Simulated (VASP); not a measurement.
# CaNi3 (R-3m) in VASP: single point with PBE

Aim: the single point of CaNi3 with PBE.

All numbers are computed with VASP 6.6.1; they aren't measurements. Logs are shortened: lines on timing, memory, paths and dates and some standing lists are left out, and cuts for length are marked.

**1. The structure**

It takes space group R-3m (No. 166, trigonal). The conventional cell has a = 4.977 Å, b = 4.977 Å, c = 23.991 Å, α = 90.00°, β = 90.00°, γ = 120.00°. Ni (site symmetry -3m) has 6 Ni at 2.50 Å as nearest neighbours. Ni (site symmetry 3m) is surrounded by 6 Ni at 2.41 to 2.43 Å. Around Ni (site symmetry m) lie 7 Ni at 2.41 to 2.50 Å. Ca (site symmetry -3m) has 18 Ni at 2.87 to 3.16 Å as nearest neighbours. Around Ca (site symmetry 3m) lie 12 Ni at 2.87 to 3.05 Å and 3 Ca at 3.14 Å.

The cell is a database's computed one.

**2. Single point, PBE, collinear spin, typed start**

File INCAR:

```
SYSTEM = CaNi3
ALGO     = Fast           ! electronic algorithm
EDIFF    = 1E-7           ! SCF threshold, eV
ENCUT    = 520            ! plane-wave cutoff, eV
GGA      = PE             ! functional
ISIF     = 2              ! what is computed and relaxed
ISMEAR   = -1             ! smearing method
ISPIN    = 2              ! spin polarisation
LASPH    = .True.         ! aspherical terms in the spheres
LCHARG   = .False.        ! write CHGCAR
LMAXMIX  = 4              ! l up to which the mixer works
LORBIT   = 11             ! projections on sites
LREAL    = .False.        ! projectors in reciprocal space
LWAVE    = .False.        ! write WAVECAR
MAGMOM   = 1 1 1 1 1 1 1 1 1 0 0 0 ! initial moments
NBANDS   = 76             ! bands
NELM     = 150            ! most SCF steps
PREC     = Accurate       ! precision mode
SIGMA    = 0.05           ! smearing width, eV
```

File KPOINTS:

```
k-points
0
Gamma
  2 2 2
  0 0 0
```

File POSCAR:

```
CaNi3
1.0
    2.4885700697      1.4367765996      7.9970610000
   -2.4885700697      1.4367765996      7.9970610000
    0.0000000000     -2.8735531992      7.9970610000
Ni Ca
9 3
Direct
    0.5000000000      0.5000000000      0.5000000000
    0.3325333300      0.3325333300      0.3325333300
    0.6674666700      0.6674666700      0.6674666700
    0.5801995000      0.0826550000      0.5801995000
    0.5801995000      0.5801995000      0.0826550000
    0.0826550000      0.5801995000      0.5801995000
    0.4198005000      0.9173450000      0.4198005000
    0.4198005000      0.4198005000      0.9173450000
    0.9173450000      0.4198005000      0.4198005000
    0.0000000000      0.0000000000      0.0000000000
    0.1403053300      0.1403053300      0.1403053300
    0.8596946700      0.8596946700      0.8596946700
```

Potentials or basis: VASP PAW PBE potentials, release 64 (Ni, Ca_sv).

Launch:

```console
$ cat potpaw_PBE.64/Ni/POTCAR potpaw_PBE.64/Ca_sv/POTCAR > POTCAR
$ mpirun -np 1 vasp_std > vasp.out
```

OUTCAR:

```text
SYSTEM = CaNi3
   EDIFF = 1E-7
   ENCUT = 520
   GGA = PE
   ISIF = 2
   ISMEAR = -1
   ISPIN = 2
   LASPH = .True.
   LORBIT = 11
   LREAL = .False.
   NELM = 150
   PREC = Accurate

 ion  position               nearest neighbor table
   1  0.500  0.500  0.500-   5 2.50   8 2.50   6 2.50   7 2.50   4 2.50   9 2.50  11 2.94  12 2.94
                            11 2.94  11 2.94  12 2.94  12 2.94
   2  0.333  0.333  0.333-   8 2.41   7 2.41   9 2.41   5 2.43   6 2.43   4 2.43  10 2.87  10 2.87
                            10 2.87   3 2.87   3 2.87   3 2.87
   3  0.667  0.667  0.667-   5 2.41   4 2.41   6 2.41   8 2.43   7 2.43   9 2.43  10 2.87  10 2.87
                            10 2.87   2 2.87   2 2.87   2 2.87
   4  0.580  0.083  0.580-   3 2.41   2 2.43   5 2.48   6 2.48   5 2.50   6 2.50   1 2.50  11 2.87
                            11 2.87  12 3.05
   5  0.580  0.580  0.083-   3 2.41   2 2.43   4 2.48   6 2.48   6 2.50   4 2.50   1 2.50  11 2.87
                            11 2.87  12 3.05
   6  0.083  0.580  0.580-   3 2.41   2 2.43   5 2.48   4 2.48   5 2.50   4 2.50   1 2.50  11 2.87
                            11 2.87  12 3.05
   7  0.420  0.917  0.420-   2 2.41   3 2.43   8 2.48   9 2.48   8 2.50   9 2.50   1 2.50  12 2.87
                            12 2.87  11 3.05
   8  0.420  0.420  0.917-   2 2.41   3 2.43   7 2.48   9 2.48   7 2.50   9 2.50   1 2.50  12 2.87
                            12 2.87  11 3.05
   9  0.917  0.420  0.420-   2 2.41   3 2.43   8 2.48   7 2.48   8 2.50   7 2.50   1 2.50  12 2.87
                            12 2.87  11 3.05
  10  0.000  0.000  0.000-   3 2.87   2 2.87   3 2.87   3 2.87   2 2.87   2 2.87
  11  0.140  0.140  0.140-   4 2.87   6 2.87   6 2.87   4 2.87   5 2.87   5 2.87   1 2.94   1 2.94
                             1 2.94   8 3.05   9 3.05   7 3.05  12 3.14  12 3.14  12 3.14
  12  0.860  0.860  0.860-   7 2.87   9 2.87   7 2.87   9 2.87   8 2.87   8 2.87   1 2.94   1 2.94
                             1 2.94   5 3.05   4 3.05   6 3.05  11 3.14  11 3.14  11 3.14

  LATTYP: Found a trigonal (rhomboedric) cell.
 ALAT       =     8.4976639512
 COS(alpha) =     0.8284737323

  Lattice vectors:

 A1 = (   2.4885700697,   1.4367765996,   7.9970610000)
 A2 = (  -2.4885700697,   1.4367765996,   7.9970610000)
 A3 = (   0.0000000000,  -2.8735531992,   7.9970610000)

Analysis of symmetry for initial positions (statically):
=====================================================================
 Subroutine PRICEL returns:
 Original cell was already a primitive cell.

 Routine SETGRP: Setting up the symmetry group for a
 trigonal (rhombohedral) supercell.

 Subroutine GETGRP returns: Found 12 space group operations
 (whereof 12 operations were pure point group operations)
 out of a pool of 12 trial point group operations.

The static configuration has the point symmetry D_3d.

Analysis of symmetry for dynamics (positions and initial velocities):
=====================================================================
 Subroutine PRICEL returns:
 Original cell was already a primitive cell.

 Routine SETGRP: Setting up the symmetry group for a
 trigonal (rhombohedral) supercell.

 Subroutine GETGRP returns: Found 12 space group operations
 (whereof 12 operations were pure point group operations)
 out of a pool of 12 trial point group operations.

The dynamic configuration has the point symmetry D_3d.

Analysis of structural, dynamic, and magnetic symmetry:
=====================================================================
 Subroutine PRICEL returns:
 Original cell was already a primitive cell.

 Routine SETGRP: Setting up the symmetry group for a
 trigonal (rhombohedral) supercell.

 Subroutine GETGRP returns: Found 12 space group operations
 (whereof 12 operations were pure point group operations)
 out of a pool of 12 trial point group operations.

The overall configuration has the point symmetry D_3d.

 Subroutine INISYM returns: Found 12 space group operations
 (whereof 12 operations are pure point group operations),
 and found     1 'primitive' translations

----------------------------------------------------------------------------------------

                                     Primitive cell

  volume of cell :     171.5619

  direct lattice vectors                    reciprocal lattice vectors
     2.488570070  1.436776600  7.997061000     0.200918594  0.116000404  0.041681980
    -2.488570070  1.436776600  7.997061000    -0.200918594  0.116000404  0.041681980
     0.000000000 -2.873553199  7.997061000     0.000000000 -0.232000809  0.041681980

  length of vectors
     8.497663951  8.497663951  8.497663951     0.235715427  0.235715427  0.235715427

  position of ions in fractional coordinates (direct lattice)
     0.500000000  0.500000000  0.500000000
     0.332533330  0.332533330  0.332533330
     0.667466670  0.667466670  0.667466670
     0.580199500  0.082655000  0.580199500
     0.580199500  0.580199500  0.082655000
     0.082655000  0.580199500  0.580199500
     0.419800500  0.917345000  0.419800500
[... 61 lines left out ...]
 SYSTEM =  CaNi3
   PREC   = accura    normal or accurate (medium, high low for compatibility)
   ISTART =      0    job   : 0-new  1-cont  2-samecut
   ICHARG =      2    charge: 1-file 2-atom 10-const
   ISPIN  =      2    spin polarized calculation?
   LNONCOLLINEAR =      F non collinear calculations
   LSORBIT =      F    spin-orbit coupling
   LASPH  =      T    aspherical Exc in radial PAW
   ENCUT  =  520.0 eV  38.22 Ry    6.18 a.u.  15.80 15.80 15.80*2*pi/ulx,y,z
   NELM   =    150;   NELMIN=  2; NELMDL= -5     # of ELM steps
   EDIFF  = 0.1E-06   stopping-criterion for ELM
   LREAL  =      F    real-space projection
   EDIFFG = 0.1E-05   stopping-criterion for IOM
   NSW    =      0    number of steps for IOM
   IBRION =     -1    ionic relax: 0-MD 1-quasi-New 2-CG
   NFREE  =      0    steps in history (QN), initial steepest desc. (CG)
   ISIF   =      2    stress and relaxation
   ISYM   =      2    0-nonsym 1-usesym 2-fastsym
   POTIM  = 0.5000    time-step for ionic-motion
   TEBEG  =    0.0;   TEEND  =   0.0 temperature during run
   PSTRESS=    0.0 pullay stress
   NELECT =     120.0000    total number of electrons
   NUPDOWN=      -1.0000    fix difference up-down
   EMIN   =  10.00;   EMAX   =-10.00  energy-range for DOS
   EFERMI =   0.00;   METHOD = LEGACY
   ISMEAR =    -1;   SIGMA  =   0.05  broadening in eV -4-tet -1-fermi 0-gaus
   EFERMI_NEDOS =   21; number of points for ismear=-14 and -15
   IALGO  =     68    algorithm
   IMIX   =      4    mixing-type and parameters
     AMIX     =   0.40;   BMIX     =  1.00
     AMIX_MAG =   1.60;   BMIX_MAG =  1.00
  volume/ion in A,a.u.               =      14.30        96.48
  Fermi-wavevector in a.u.,A,eV,Ry     =   1.453210  2.746168 28.733038  2.111819
  Thomas-Fermi vector in A             =   2.570503
   LORBIT       =     11    0 simple, 1 ext, 2 COOP (PROOUT), +10 PAW based schemes
   GGA     = PE    functional components
   LHFCALC =     F    Hartree Fock is set to
   AEXX    =    0.0000 exact exchange contribution
   IVDW    =     0    specifies the selected vdW correction
   LEPSILON=     F    determine dielectric tensor
   LRPA    =     F    only Hartree local field effects (RPA)
 spin polarized calculation
 RMM-DIIS sequential band-by-band and
  energy-cutoff  :      520.00
  volume of cell :      171.56
 maximum number of plane-waves:      4637
 NGX is ok and might be reduce to    64
   NGX = 31   NGY = 31   NGZ = 31

 number of electron     119.9999980 magnetization       1.7054920

 Free energy of the ion-electron system (eV)
  ---------------------------------------------------
  ext. energy  EPLUGINS =         0.00000000
  ---------------------------------------------------
  free energy    TOTEN  =       -57.52579316 eV

  energy without entropy =      -57.48671154  energy(sigma->0) =      -57.50625235

 E-fermi :   7.0338     XC(G=0): -11.7066

 val. band max:        7.0310510009   @ k =   0.0000   0.0000   0.0000
 cond. band min:       7.1711723199   @ k =   0.5000   0.0000   0.0000
 fundamental gap:      0.1401213190
 Fermi energy:         7.0338292781

 spin component 1

 k-point     1 :       0.0000    0.0000    0.0000
  band No.  band energies     occupation
      1     -33.1689      1.00000
      2     -33.0882      1.00000
      3     -33.0593      1.00000
      4     -14.4012      1.00000
      5     -14.4012      1.00000
      6     -14.3639      1.00000
[... 289 lines left out ...]
     71       9.0774      0.00000
     72       9.6458      0.00000
 Fermi energy:         7.0338292781

 spin component 2

 k-point     1 :       0.0000    0.0000    0.0000
  band No.  band energies     occupation
      1     -33.1907      1.00000
      2     -33.1039      1.00000
      3     -33.0808      1.00000
      4     -14.4264      1.00000
      5     -14.4264      1.00000
      6     -14.3850      1.00000
[... 289 lines left out ...]
     71       9.0611      0.00000
     72       9.6698      0.00000
 [bands above 72 left out]

------------------------ aborting loop because EDIFF is reached ----------------------------------------

  FORCE on cell =-STRESS in cart. coord.  units (eV):
  Direction    XX          YY          ZZ          XY          YZ          ZX
  --------------------------------------------------------------------------------------
  -------------------------------------------------------------------------------------
  Total        0.4625012      0.4625012      6.4257108      0.0000000     -0.0000000      0.0000000
  in kB        4.3191937      4.3191937     60.0082520      0.0000000     -0.0000000      0.0000000
  external PRESSURE =      22.8822132 kB  Pullay stress =       0.0000000 kB

 VOLUME and BASIS-vectors are now :
 -----------------------------------------------------------------------------
  energy-cutoff  :      520.00
  volume of cell :      171.56
      direct lattice vectors                 reciprocal lattice vectors
     2.488570070  1.436776600  7.997061000     0.200918594  0.116000404  0.041681980
    -2.488570070  1.436776600  7.997061000    -0.200918594  0.116000404  0.041681980
     0.000000000 -2.873553199  7.997061000     0.000000000 -0.232000809  0.041681980

 POSITION                                       TOTAL-FORCE (eV/Angst)
 -----------------------------------------------------------------------------------
      0.00000      0.00000     11.99559        -0.000000     -0.000000      0.000000
      0.00000      0.00000      7.97787         0.000000     -0.000000     -0.079736
      0.00000      0.00000     16.01332         0.000000      0.000000      0.079736
      1.23817     -0.71486      9.94078         0.013453     -0.007767      0.125864
      0.00000      1.42972      9.94078         0.000000      0.015534      0.125864
     -1.23817     -0.71486      9.94078        -0.013453     -0.007767      0.125864
     -1.23817      0.71486     14.05040        -0.013453      0.007767     -0.125864
      0.00000     -1.42972     14.05040         0.000000     -0.015534     -0.125864
      1.23817      0.71486     14.05040         0.013453      0.007767     -0.125864
      0.00000      0.00000      0.00000         0.000000      0.000000      0.000000
      0.00000      0.00000      3.36609         0.000000     -0.000000      0.048055
      0.00000      0.00000     20.62509         0.000000     -0.000000     -0.048055
 -----------------------------------------------------------------------------------
    total drift:                               -0.000000     -0.000000     -0.000000

  FREE ENERGIE OF THE ION-ELECTRON SYSTEM (eV)
  ---------------------------------------------------
  free  energy   TOTEN  =       -57.5257931559 eV

  energy  without entropy=      -57.4867115391  energy(sigma->0) =      -57.50625235

 total charge

# of ion       s       p       d       tot
------------------------------------------
    1        0.531   0.373   8.374   9.277
    2        0.498   0.405   8.396   9.299
    3        0.498   0.405   8.396   9.299
    4        0.529   0.390   8.375   9.295
    5        0.529   0.390   8.375   9.295
    6        0.529   0.390   8.375   9.295
    7        0.529   0.390   8.375   9.295
    8        0.529   0.390   8.375   9.295
    9        0.529   0.390   8.375   9.295
   10        2.060   5.862   0.300   8.223
   11        2.075   5.862   0.351   8.288
   12        2.075   5.862   0.351   8.288
--------------------------------------------------
tot         10.914  21.111  76.417 108.442

 magnetization (x)

# of ion       s       p       d       tot
------------------------------------------
    1       -0.004  -0.016   0.199   0.179
    2       -0.004  -0.010   0.195   0.181
    3       -0.004  -0.010   0.195   0.181
    4       -0.004  -0.012   0.258   0.241
    5       -0.004  -0.012   0.258   0.241
    6       -0.004  -0.012   0.258   0.241
    7       -0.004  -0.012   0.258   0.241
    8       -0.004  -0.012   0.258   0.241
    9       -0.004  -0.012   0.258   0.241
   10       -0.001  -0.003  -0.014  -0.018
   11       -0.002  -0.004  -0.020  -0.026
   12       -0.002  -0.004  -0.020  -0.026
--------------------------------------------------
tot         -0.044  -0.121   2.084   1.919
```

Wall time 28 min (1 thread of AMD EPYC 7R43 (Zen 3), shared host); peak memory 0.75 GiB.

What came out:

```
Free energy                                           : -57.5258 eV
Pressure                                              : 2.3 GPa
Largest force                                         : 0.127 eV/Å
Band gap on the k mesh                                : none (metal or under the smearing width)
Net moment                                            : 1.71 μB per cell
Site moments                                          : Ni +0.18, +0.24; Ca -0.02, -0.03 μB
Valence electrons inside the program's atomic spheres : Ni 9.28, 9.30, 9.29; Ca 8.22, 8.29
```

Forces on the atoms (eV/Å):
```
Ni   0.000  0.000  0.000
Ni   0.000  0.000 -0.080
Ni   0.000  0.000  0.080
Ni   0.013 -0.008  0.126
Ni   0.000  0.016  0.126
Ni  -0.013 -0.008  0.126
Ni  -0.013  0.008 -0.126
Ni   0.000 -0.016 -0.126
Ni   0.013  0.008 -0.126
Ca   0.000  0.000  0.000
Ca   0.000  0.000  0.048
Ca   0.000  0.000 -0.048
```

Stress tensor (GPa, compression positive):
```
0.43 0.00 0.00
0.00 0.43 0.00
0.00 0.00 6.00
```

Caveat: the k mesh is coarse (spacing up to 0.74 Å⁻¹), so the values aren't converged.
